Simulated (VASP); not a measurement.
A run of VASP 6.6.1 is set up as follows.

File run.py:

```python
from ase.calculators.vasp import Vasp
from ase.dft.dos import DOS
from ase.io import read

atoms = read('BRh.xyz')
calc = Vasp(
    directory='calc',
    xc='vdw-df2',
    pp='PBE',
    setups='recommended',
    prec='Accurate',
    encut=520,
    ediff=1e-06,
    ismear=-1,
    sigma=0.1,
    lreal=False,
    lasph=True,
    nelm=80,
    algo='Normal',
    isif=2,
    lwave=False,
    lcharg=False,
    lmaxmix=4,
    lorbit=11,
    kpts=[9, 9, 7],
    gamma=True,
    nbands=26,
)
atoms.calc = calc

print('energy (eV):', atoms.get_potential_energy())
print('free energy (eV):', atoms.get_potential_energy(force_consistent=True))
print('forces (eV/A):')
print(atoms.get_forces())
print('stress (eV/A^3, Voigt):', atoms.get_stress())
print('Fermi level (eV):', calc.get_fermi_level())
dos = DOS(calc, width=0.1, window=(-10, 10), npts=301)
print('E - E_F (eV), DOS (1/eV)')
for e, g in zip(dos.get_energies(), dos.get_dos()):
    print(f'{e:8.3f} {g:10.4f}')
```

The input BRh.xyz:

```xyz
4
Lattice="3.3314286013 0.0000000000 0.0000000000 -1.6657143007 2.8851017997 0.0000000000 0.0000000000 0.0000000000 4.0403309818" Properties=species:S:1:pos:R:3 pbc="T T T"
Rh    -0.0000000002      1.9234011999      1.0100827455
Rh     1.6657143008      0.9617005998      3.0302482364
B      0.0000000000      0.0000000000      2.0201654909
B      0.0000000000      0.0000000000      0.0000000000
```

Potentials or basis: VASP PAW PBE potentials, release 64 (Rh_pv, B).

The run is started by

```console
$ python run.py
```

(1) Predict the band gap on the k mesh.

(2) Estimate the pressure.

Answers

(1) none (metal or under the smearing width).

(2) 34.5 GPa.

Caveat: the PAW data sets were made with another functional, which shifts forces and pressure a little.

The VASP run behind this (4 atoms in its input) took 45 s of wall time on one MPI rank of Intel Xeon 6975P-C (Granite Rapids). The host was shared with other jobs, which can slow a run.
